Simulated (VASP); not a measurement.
# CaFe2As2: how cutoff and mesh change the moments

How far do the magnetic moments of CaFe2As2 depend on cutoff and mesh? The starting structure is a computed structure from the Materials Project. The reference starts from antiferromagnetic moments, in one pattern that fits into this cell.

Calculated with VASP 6.6.1; Kohn-Sham DFT with plane waves and PAW; PBEsol.

### 1. The starting structure

The structure is orthorhombic, space group Fmmm (No. 69). The conventional cell has a = 5.488 Å, b = 5.495 Å, c = 11.802 Å, α = 90.00°, β = 90.00°, γ = 90.00°. Nearest to As lie 4 Fe at 2.45 Å and 1 As at 2.92 Å and 4 Ca at 3.11 Å. Nearest to Fe lie 4 As at 2.45 Å. Nearest to Ca lie 8 As at 3.11 Å. Farther neighbours are not listed.

### 2. Reference run

Input file INCAR:

```
SYSTEM = CaFe2As2
PREC = Accurate
ENCUT = 400
EDIFF = 1E-06
NELM = 150
ISMEAR = 1
SIGMA = 0.15
LREAL = .FALSE.
ALGO = Normal
GGA = PS
NBANDS = 26
ISPIN = 2
MAGMOM = 0 0 3 -3 0
LMAXMIX = 4
LORBIT = 11
LWAVE = .FALSE.
LCHARG = .FALSE.
KPAR = 4
```

Input file POSCAR:

```
CaFe2As2
1.0
    0.0000000000      2.7476037344      5.9011939204
    2.7440008356      0.0000000000      5.9011939204
    2.7440008356      2.7476037344      0.0000000000
As Fe Ca
2 2 1
Direct
    0.1237645000      0.1237645000      0.8762355000
    0.8762355000      0.8762355000      0.1237645000
    0.7500000000      0.7500000000      0.7500000000
    0.2500000000      0.2500000000      0.2500000000
    0.5000000000      0.5000000000      0.5000000000
```

Input file KPOINTS:

```
Automatic mesh
0
Gamma
8 8 8
0 0 0
```

PAW data sets: As, Fe and Ca_sv (PBE family, release 64).

On the command line:

```console
> mpirun -np 4 vasp_std
```

The program printed:

```text
[banner, memory and clock lines left out]
running    4 mpi-ranks, on    1 nodes
 distrk:  each k-point on    1 cores,    4 groups
 distr:  one band on    1 cores,    1 groups

 POSCAR found type information on POSCAR AsFeCa
 POSCAR found :  3 types and       5 ions
|                                                                             |
|               ----> ADVICE to this user running VASP <----                  |
|                                                                             |
|     You enforced a specific xc type in the INCAR file but a different       |
|     [... a line on the potential file left out ...]
|     I HOPE YOU KNOW WHAT YOU ARE DOING!                                     |
|                                                                             |

 LDA part: xc-table for (Slater+PW92), standard interpolation
 POSCAR, INCAR and KPOINTS ok, starting setup
 FFT: planning ... GRIDC
 FFT: planning ... GRID_SOFT
 FFT: planning ... GRID
 WAVECAR not read
 entering main loop
       N       E                     dE             d eps       ncg     rms          rms(c)
DAV:   1     0.247309370861E+03    0.24731E+03   -0.13548E+04  9880   0.115E+03
DAV:   2    -0.165229197488E+02   -0.26383E+03   -0.25474E+03  9884   0.329E+02
DAV:   3    -0.355232129351E+02   -0.19000E+02   -0.18370E+02 16176   0.888E+01
DAV:   4    -0.364348407319E+02   -0.91163E+00   -0.90067E+00 14784   0.176E+01
DAV:   5    -0.364905549260E+02   -0.55714E-01   -0.55641E-01 16968   0.352E+00    0.203E+01
DAV:   6    -0.524412879206E+02   -0.15951E+02   -0.13513E+02 14360   0.134E+02    0.523E+01
DAV:   7    -0.323896883007E+02    0.20052E+02   -0.56297E+01 13248   0.982E+01    0.543E+00
DAV:   8    -0.325129388118E+02   -0.12325E+00   -0.63455E+00 15622   0.152E+01    0.265E+00
DAV:   9    -0.324130355044E+02    0.99903E-01   -0.63641E-01 16596   0.703E+00    0.118E+00
DAV:  10    -0.324177021498E+02   -0.46666E-02   -0.62506E-02 13630   0.166E+00    0.477E-01
DAV:  11    -0.324184074700E+02   -0.70532E-03   -0.94440E-03 16326   0.890E-01    0.574E-01
DAV:  12    -0.324174889957E+02    0.91847E-03   -0.43674E-03 15968   0.843E-01    0.102E-01
DAV:  13    -0.324175145869E+02   -0.25591E-04   -0.11381E-03 12614   0.222E-01    0.578E-02
DAV:  14    -0.324175048230E+02    0.97639E-05   -0.79727E-05 15904   0.675E-02    0.283E-02
DAV:  15    -0.324175052316E+02   -0.40860E-06   -0.26528E-05 16240   0.472E-02    0.988E-03
DAV:  16    -0.324175054285E+02   -0.19689E-06   -0.49769E-06 12526   0.192E-02
   1 F= -.32417505E+02 E0= -.32414370E+02  d E =-.940666E-02  mag=    -0.0000
```

It took 2.8 min on 4 MPI ranks of AMD EPYC 7R43, shared host; peak memory 1.6 GiB.

Lines that name or quote the potential files are left out of all logs, and their timing lines are given in words.

Parts of OUTCAR (step 2):

```text
ion  position               nearest neighbor table
   1  0.124  0.124  0.876-   4 2.45   4 2.45   3 2.45   3 2.45
   2  0.876  0.876  0.124-   3 2.45   3 2.45   4 2.45   4 2.45
   3  0.750  0.750  0.750-   2 2.45   2 2.45   1 2.45   1 2.45   4 2.74   4 2.74   4 2.75   4 2.75

  LATTYP: Found a face centered orthorhombic cell.
 ALAT       =     5.4880016712
 B/A-ratio  =     1.0013130094
 C/A-ratio  =     2.1505802199

 Subroutine GETGRP returns: Found  8 space group operations
 (whereof  8 operations were pure point group operations)

The static configuration has the point symmetry D_2h.

 Found     95 irreducible k-points:

   k-points           NKPTS =     95   k-points in BZ     NKDIM =     95   number of bands    NBANDS=     26

   dimension x,y,z NGX =    42 NGY =   42 NGZ =   28
   dimension x,y,z NGXF=    84 NGYF=   84 NGZF=   56

   ENCUT  =  400.0 eV  29.40 Ry    5.42 a.u.  10.62 10.61  6.33*2*pi/ulx,y,z

   NELECT =      36.0000    total number of electrons

 k-points in reciprocal lattice and weights: Automatic mesh
   0.00000000  0.00000000  0.00000000       0.002
   0.12500000 -0.00000000  0.00000000       0.016
   0.25000000 -0.00000000  0.00000000       0.016
   0.37500000 -0.00000000 -0.00000000       0.016
   0.50000000 -0.00000000  0.00000000       0.008
   0.12500000  0.12500000  0.00000000       0.004
   0.25000000  0.12500000  0.00000000       0.016
   0.37500000  0.12500000 -0.00000000       0.016
   0.50000000  0.12500000 -0.00000000       0.016
[...]
-0.12500000  0.37500000  0.50000000       0.004
   0.00000000  0.50000000  0.50000000       0.002

 average (electrostatic) potential at core
       1 -49.0849       2 -49.0849       3 -43.6889       4 -43.6889       5 -44.5482

 E-fermi :   5.3516

 spin component 1
 k-point     1 :       0.0000    0.0000    0.0000
  band No.  band energies     occupation
    ...
     14       3.3577      1.00000
     15       4.9578      1.00065
     16       5.0327      1.00521
     17       5.0337      1.00533
     18       5.2458      0.96182
     19       5.9501     -0.00000
     20       6.0574     -0.00000
     21       6.9787     -0.00000
     22       6.9791     -0.00000
     23       7.4527     -0.00000
    ...

 k-point     2 :       0.1250   -0.0000    0.0000
  band No.  band energies     occupation
    ...
     14       3.4129      1.00000
     15       4.5920      1.00000
     16       4.9504      1.00051
     17       4.9960      1.00202
     18       5.2661      0.90607
     19       5.7911     -0.00014
     20       6.0953     -0.00000
     21       6.7889     -0.00000
     22       6.9955     -0.00000
     23       8.1170     -0.00000
    ...

 k-point     3 :       0.2500   -0.0000    0.0000
  band No.  band energies     occupation
    ...
     14       3.4153      1.00000
     15       4.1571      1.00000
     16       4.7240      1.00000
     17       4.8269      1.00000
     18       5.2724      0.88539
     19       5.5754     -0.02802
     20       6.1322     -0.00000
     21       6.6266     -0.00000
     22       7.4408     -0.00000
     23       7.7676     -0.00000
    ...

 k-point     4 :       0.3750   -0.0000   -0.0000
  band No.  band energies     occupation
    ...
     14       3.5748      1.00000
     15       3.8942      1.00000
     16       4.4250      1.00000
     17       4.5802      1.00000
     18       5.2262      0.99882
     19       5.5916     -0.02307
     20       5.9543     -0.00000
     21       6.8596     -0.00000
     22       6.9830     -0.00000
     23       8.2195     -0.00000
    ...

 k-point     5 :       0.5000   -0.0000    0.0000
  band No.  band energies     occupation
    ...
     14       3.6695      1.00000
     15       3.7498      1.00000
     16       4.2237      1.00000
     17       4.4820      1.00000
     18       5.2086      1.01958
     19       5.7433     -0.00070
     20       5.8622     -0.00001
     21       6.3501     -0.00000
     22       7.3296     -0.00000
     23       8.2197     -0.00000
    ...

 k-point     6 :       0.1250    0.1250    0.0000
  band No.  band energies     occupation
    ...
     14       3.3683      1.00000
     15       4.8533      1.00001
     16       5.0476      1.00732
     17       5.0488      1.00752
     18       5.2386      0.97711
     19       6.0577     -0.00000
     20       6.0864     -0.00000
     21       7.0469     -0.00000
     22       7.0477     -0.00000
     23       7.3648     -0.00000
    ...

  Total       -3.2821967     -3.3612913     -5.3046714     -0.0000000      0.0000000      0.0000000
  in kB      -59.0972087    -60.5213367    -95.5126397     -0.0000000      0.0000000      0.0000000
  external PRESSURE =     -71.7103950 kB  Pullay stress =       0.0000000 kB

  energy-cutoff  :      400.00
  volume of cell :       88.98
      direct lattice vectors                 reciprocal lattice vectors
     0.000000000  2.747603734  5.901193920    -0.182215688  0.181976751  0.084728617
     2.744000836  0.000000000  5.901193920     0.182215688 -0.181976751  0.084728617
     2.744000836  2.747603734  0.000000000     0.182215688  0.181976751 -0.084728617

 POSITION                                       TOTAL-FORCE (eV/Angst)
 -----------------------------------------------------------------------------------
      2.74400      2.74760      1.46072         0.000000     -0.000000      1.901205
      2.74400      2.74760     10.34167         0.000000     -0.000000     -1.901205
      4.11600      4.12141      8.85179        -0.000000     -0.000000      0.000000
      1.37200      1.37380      2.95060         0.000000      0.000000      0.000000
      2.74400      2.74760      5.90119         0.000000     -0.000000      0.000000
 -----------------------------------------------------------------------------------
    total drift:                               -0.000000     -0.000000      0.000000

  FREE ENERGIE OF THE ION-ELECTRON SYSTEM (eV)
  ---------------------------------------------------
  free  energy   TOTEN  =       -32.4175054285 eV

  energy  without entropy=      -32.4080987707  energy(sigma->0) =      -32.41436988

 total charge
# of ion       s       p       d       tot
------------------------------------------
    1        1.218   1.549   0.061   2.828
    2        1.218   1.549   0.061   2.828
    3        0.375   0.435   6.312   7.123
    4        0.375   0.435   6.312   7.123
    5        2.030   5.842   0.268   8.140
--------------------------------------------------
tot          5.217   9.811  13.014  28.041

 magnetization (x)
# of ion       s       p       d       tot
------------------------------------------
    1        0.000   0.000   0.000   0.000
    2        0.000   0.000   0.000   0.000
    3        0.026   0.038   1.963   2.027
    4       -0.026  -0.038  -1.963  -2.027
    5        0.000   0.000   0.000   0.000
--------------------------------------------------
tot          0.000   0.000   0.000   0.000

[... 1 further part left out ...]
```

Another run with the same input but another start ends lower by 18 meV an atom, with moments of up to 2.4 μB and 4.9 μB a cell; so the state that PBEsol gives here isn't the lowest.

The PAW data sets were made with PBE, which is usual practice but a small mismatch for other functionals. At this level the cell is under a tension of 7.2 GPa, so at these settings it is away from equilibrium.

Reference: the moments inside the Fe spheres have a mean size of 2.03 μB, and the cell carries 0.00 μB, with no gap.

### 3. Run with a 5×5×5 mesh

Against step 2 the input has a 5×5×5 mesh.

INCAR is that of step 2.

POSCAR is that of step 2.

Input file KPOINTS:

```
Automatic mesh
0
Gamma
5 5 5
0 0 0
```

On the command line:

```console
> mpirun -np 4 vasp_std
```

The program printed:

```text
[banner, memory and clock lines left out]
running    4 mpi-ranks, on    1 nodes
[...]
[... a notice as in an earlier step ...]

 LDA part: xc-table for (Slater+PW92), standard interpolation
 POSCAR, INCAR and KPOINTS ok, starting setup
[...]
entering main loop
       N       E                     dE             d eps       ncg     rms          rms(c)
DAV:   1     0.246047924995E+03    0.24605E+03   -0.13609E+04  2808   0.115E+03
DAV:   2    -0.167921146590E+02   -0.26284E+03   -0.25370E+03  2810   0.330E+02
DAV:   3    -0.355195694840E+02   -0.18727E+02   -0.18076E+02  4572   0.884E+01
DAV:   4    -0.364290033337E+02   -0.90943E+00   -0.89760E+00  4220   0.176E+01
[...]
DAV:  14    -0.324275098544E+02    0.93588E-05   -0.78738E-05  4302   0.618E-02    0.252E-02
DAV:  15    -0.324275096331E+02    0.22136E-06   -0.24635E-05  4456   0.369E-02    0.866E-03
DAV:  16    -0.324275103078E+02   -0.67474E-06   -0.48963E-06  3414   0.185E-02
   1 F= -.32427510E+02 E0= -.32426070E+02  d E =-.432212E-02  mag=    -0.0000
```

Elapsed: 45 s, on 4 MPI ranks; peak memory 1.1 GiB; 3 min of CPU time.

From OUTCAR (step 3):

```text
  Total       -3.2899881     -3.3713383     -5.2095722      0.0000000      0.0000000      0.0000000
  in kB      -59.2374954    -60.7022374    -93.8003431      0.0000000      0.0000000      0.0000000
  external PRESSURE =     -71.2466920 kB  Pullay stress =       0.0000000 kB

 POSITION                                       TOTAL-FORCE (eV/Angst)
 -----------------------------------------------------------------------------------
      2.74400      2.74760      1.46072         0.000000      0.000000      1.875661
      2.74400      2.74760     10.34167         0.000000      0.000000     -1.875661
      4.11600      4.12141      8.85179        -0.000000     -0.000000     -0.000000
      1.37200      1.37380      2.95060         0.000000      0.000000     -0.000000
      2.74400      2.74760      5.90119         0.000000      0.000000     -0.000000
 -----------------------------------------------------------------------------------
    total drift:                               -0.000000     -0.000000      0.000000

  FREE ENERGIE OF THE ION-ELECTRON SYSTEM (eV)
  ---------------------------------------------------
  free  energy   TOTEN  =       -32.4275103078 eV

  energy  without entropy=      -32.4231881923  energy(sigma->0) =      -32.42606960

 magnetization (x)
# of ion       s       p       d       tot
------------------------------------------
    1        0.000   0.000   0.000   0.000
    2        0.000   0.000   0.000   0.000
    3        0.026   0.039   1.978   2.042
    4       -0.026  -0.039  -1.978  -2.042
    5        0.000   0.000   0.000   0.000
--------------------------------------------------
tot          0.000   0.000   0.000   0.000

[... 1 part as in an earlier step ...]

[... 2 further parts left out ...]
[key lines of the parts left out:]
E-fermi :   5.3498
```

A 5×5×5 mesh: the moments inside the Fe spheres have a mean size of 2.04 μB, and the cell carries 0.00 μB, with no gap.

### 4. Run with a 12×12×12 mesh

Against step 2 the input has a 12×12×12 mesh.

INCAR is that of step 3.

POSCAR is that of step 3.

Input file KPOINTS:

```
Automatic mesh
0
Gamma
12 12 12
0 0 0
```

On the command line:

```console
> mpirun -np 4 vasp_std
```

The program printed:

```text
[... set-up lines as in an earlier step ...]
 entering main loop
       N       E                     dE             d eps       ncg     rms          rms(c)
DAV:   1     0.247294295868E+03    0.24729E+03   -0.13529E+04 29120   0.115E+03
DAV:   2    -0.164274345185E+02   -0.26372E+03   -0.25445E+03 29124   0.329E+02
DAV:   3    -0.355069269239E+02   -0.19079E+02   -0.18438E+02 47470   0.892E+01
DAV:   4    -0.364338379816E+02   -0.92691E+00   -0.91561E+00 43632   0.178E+01
[...]
DAV:  14    -0.324175279592E+02    0.99083E-05   -0.83647E-05 47732   0.693E-02    0.285E-02
DAV:  15    -0.324175283821E+02   -0.42290E-06   -0.26282E-05 47902   0.470E-02    0.102E-02
DAV:  16    -0.324175285980E+02   -0.21586E-06   -0.51161E-06 36544   0.200E-02
   1 F= -.32417529E+02 E0= -.32414555E+02  d E =-.892131E-02  mag=    -0.0000
```

Wall time 6.4 min (4 MPI ranks); peak memory 3.1 GiB; 25 min of CPU time.

Parts of OUTCAR (step 4):

```text
  Total       -3.2934944     -3.3727324     -5.2856870     -0.0000000      0.0000000      0.0000000
  in kB      -59.3006273    -60.7273388    -95.1708183     -0.0000000      0.0000000      0.0000000
  external PRESSURE =     -71.7329282 kB  Pullay stress =       0.0000000 kB

 POSITION                                       TOTAL-FORCE (eV/Angst)
 -----------------------------------------------------------------------------------
      2.74400      2.74760      1.46072        -0.000000     -0.000000      1.898138
      2.74400      2.74760     10.34167        -0.000000     -0.000000     -1.898138
      4.11600      4.12141      8.85179         0.000000      0.000000      0.000000
      1.37200      1.37380      2.95060        -0.000000     -0.000000      0.000000
      2.74400      2.74760      5.90119        -0.000000     -0.000000      0.000000
 -----------------------------------------------------------------------------------
    total drift:                               -0.000000     -0.000000      0.000000

  FREE ENERGIE OF THE ION-ELECTRON SYSTEM (eV)
  ---------------------------------------------------
  free  energy   TOTEN  =       -32.4175285980 eV

  energy  without entropy=      -32.4086072913  energy(sigma->0) =      -32.41455483

[... 2 parts as in an earlier step ...]

[... 2 further parts left out ...]
[key lines of the parts left out:]
E-fermi :   5.3523
```

A 12×12×12 mesh: the moments inside the Fe spheres have a mean size of 2.03 μB, and the cell carries 0.00 μB, with no gap.

### 5. Run with a cutoff of 550 eV

Against step 2 the input has ENCUT = 550.

INCAR: that of step 4 with these lines changed.

```diff
@@ -2,3 +2,3 @@
 PREC = Accurate
-ENCUT = 400
+ENCUT = 550
 EDIFF = 1E-06
```

POSCAR is that of step 4.

Input file KPOINTS:

```
Automatic mesh
0
Gamma
8 8 8
0 0 0
```

On the command line:

```console
> mpirun -np 4 vasp_std
```

The program printed:

```text
[... set-up lines as in an earlier step ...]
 entering main loop
       N       E                     dE             d eps       ncg     rms          rms(c)
DAV:   1     0.290489993296E+03    0.29049E+03   -0.16198E+04  9880   0.146E+03
DAV:   2    -0.132550261579E+02   -0.30375E+03   -0.29367E+03  9880   0.367E+02
DAV:   3    -0.353270327236E+02   -0.22072E+02   -0.21294E+02 16008   0.102E+02
DAV:   4    -0.364134486381E+02   -0.10864E+01   -0.10719E+01 14736   0.199E+01
[...]
DAV:  14    -0.324178236184E+02    0.98451E-05   -0.80250E-05 16200   0.683E-02    0.281E-02
DAV:  15    -0.324178238413E+02   -0.22286E-06   -0.25095E-05 16104   0.461E-02    0.102E-02
DAV:  16    -0.324178241750E+02   -0.33367E-06   -0.49072E-06 12386   0.196E-02
   1 F= -.32417824E+02 E0= -.32414691E+02  d E =-.939840E-02  mag=    -0.0000
```

It took 3.5 min on 4 MPI ranks; peak memory 2.4 GiB; 14 min of CPU time.

OUTCAR, selected parts (step 5):

```text
  Total       -3.2037492     -3.2828211     -5.2249610     -0.0000000      0.0000000      0.0000000
  in kB      -57.6847318    -59.1084520    -94.0774234     -0.0000000      0.0000000      0.0000000
  external PRESSURE =     -70.2902024 kB  Pullay stress =       0.0000000 kB

 POSITION                                       TOTAL-FORCE (eV/Angst)
 -----------------------------------------------------------------------------------
      2.74400      2.74760      1.46072        -0.000000      0.000000      1.900617
      2.74400      2.74760     10.34167        -0.000000      0.000000     -1.900617
      4.11600      4.12141      8.85179         0.000000     -0.000000     -0.000000
      1.37200      1.37380      2.95060        -0.000000      0.000000     -0.000000
      2.74400      2.74760      5.90119         0.000000      0.000000     -0.000000
 -----------------------------------------------------------------------------------
    total drift:                               -0.000000     -0.000000     -0.000000

  FREE ENERGIE OF THE ION-ELECTRON SYSTEM (eV)
  ---------------------------------------------------
  free  energy   TOTEN  =       -32.4178241750 eV

  energy  without entropy=      -32.4084257712  energy(sigma->0) =      -32.41469137

[... 2 parts as in an earlier step ...]

[... 2 further parts left out ...]
[key lines of the parts left out:]
E-fermi :   5.3509
```

A cutoff of 550 eV: the moments inside the Fe spheres have a mean size of 2.03 μB, and the cell carries 0.00 μB, with no gap.

### 6. Comparison

| run | mean size of the moment on Fe (μB) | cell (μB) | gap on the mesh (eV) | core minutes |
| --- | --- | --- | --- | --- |
| reference | 2.03 | 0.0 | none | 11.0 |
| a 5×5×5 mesh | 2.04 | 0.0 | none | 3.0 |
| a 12×12×12 mesh | 2.03 | 0.0 | none | 25.4 |
| a cutoff of 550 eV | 2.03 | 0.0 | none | 13.9 |

Core minutes are wall time times ranks of the run shown, on a shared host.

### 7. Outcome

```json
{"mean size of the moment on Fe, reference": "2.03 μB", "mean size of the moment on Fe, a 5×5×5 mesh": "2.04 μB", "mean size of the moment on Fe, a 12×12×12 mesh": "2.03 μB", "mean size of the moment on Fe, a cutoff of 550 eV": "2.03 μB"}
```

**Reading.** The Fe moment is 2.03 μB in the reference and moves most with a 5×5×5 mesh, by +0.015 μB. On finer settings it changes by +0.000 μB with a 12×12×12 mesh and +0.000 μB with a cutoff of 550 eV. The functional and the magnetic order aren't tested here. Another run with the same input but another start ends lower by 18 meV an atom, with moments of up to 2.4 μB and 4.9 μB a cell; so the state that PBEsol gives here isn't the lowest. Further runs on this material are not shown.

[Lines on the potential files, build, host, timing and source positions are cut from VASP's logs without a mark.]

[Logs are printed without paths, hosts, clocks, repeated set-up lines and the standing remarks that a program may print on its own settings, such as how far it seeks lower states.]

[Hosts, paths, dates, database ids (printed as entryN), source tags and the programs' standing remarks are cut or masked in the printed files.]
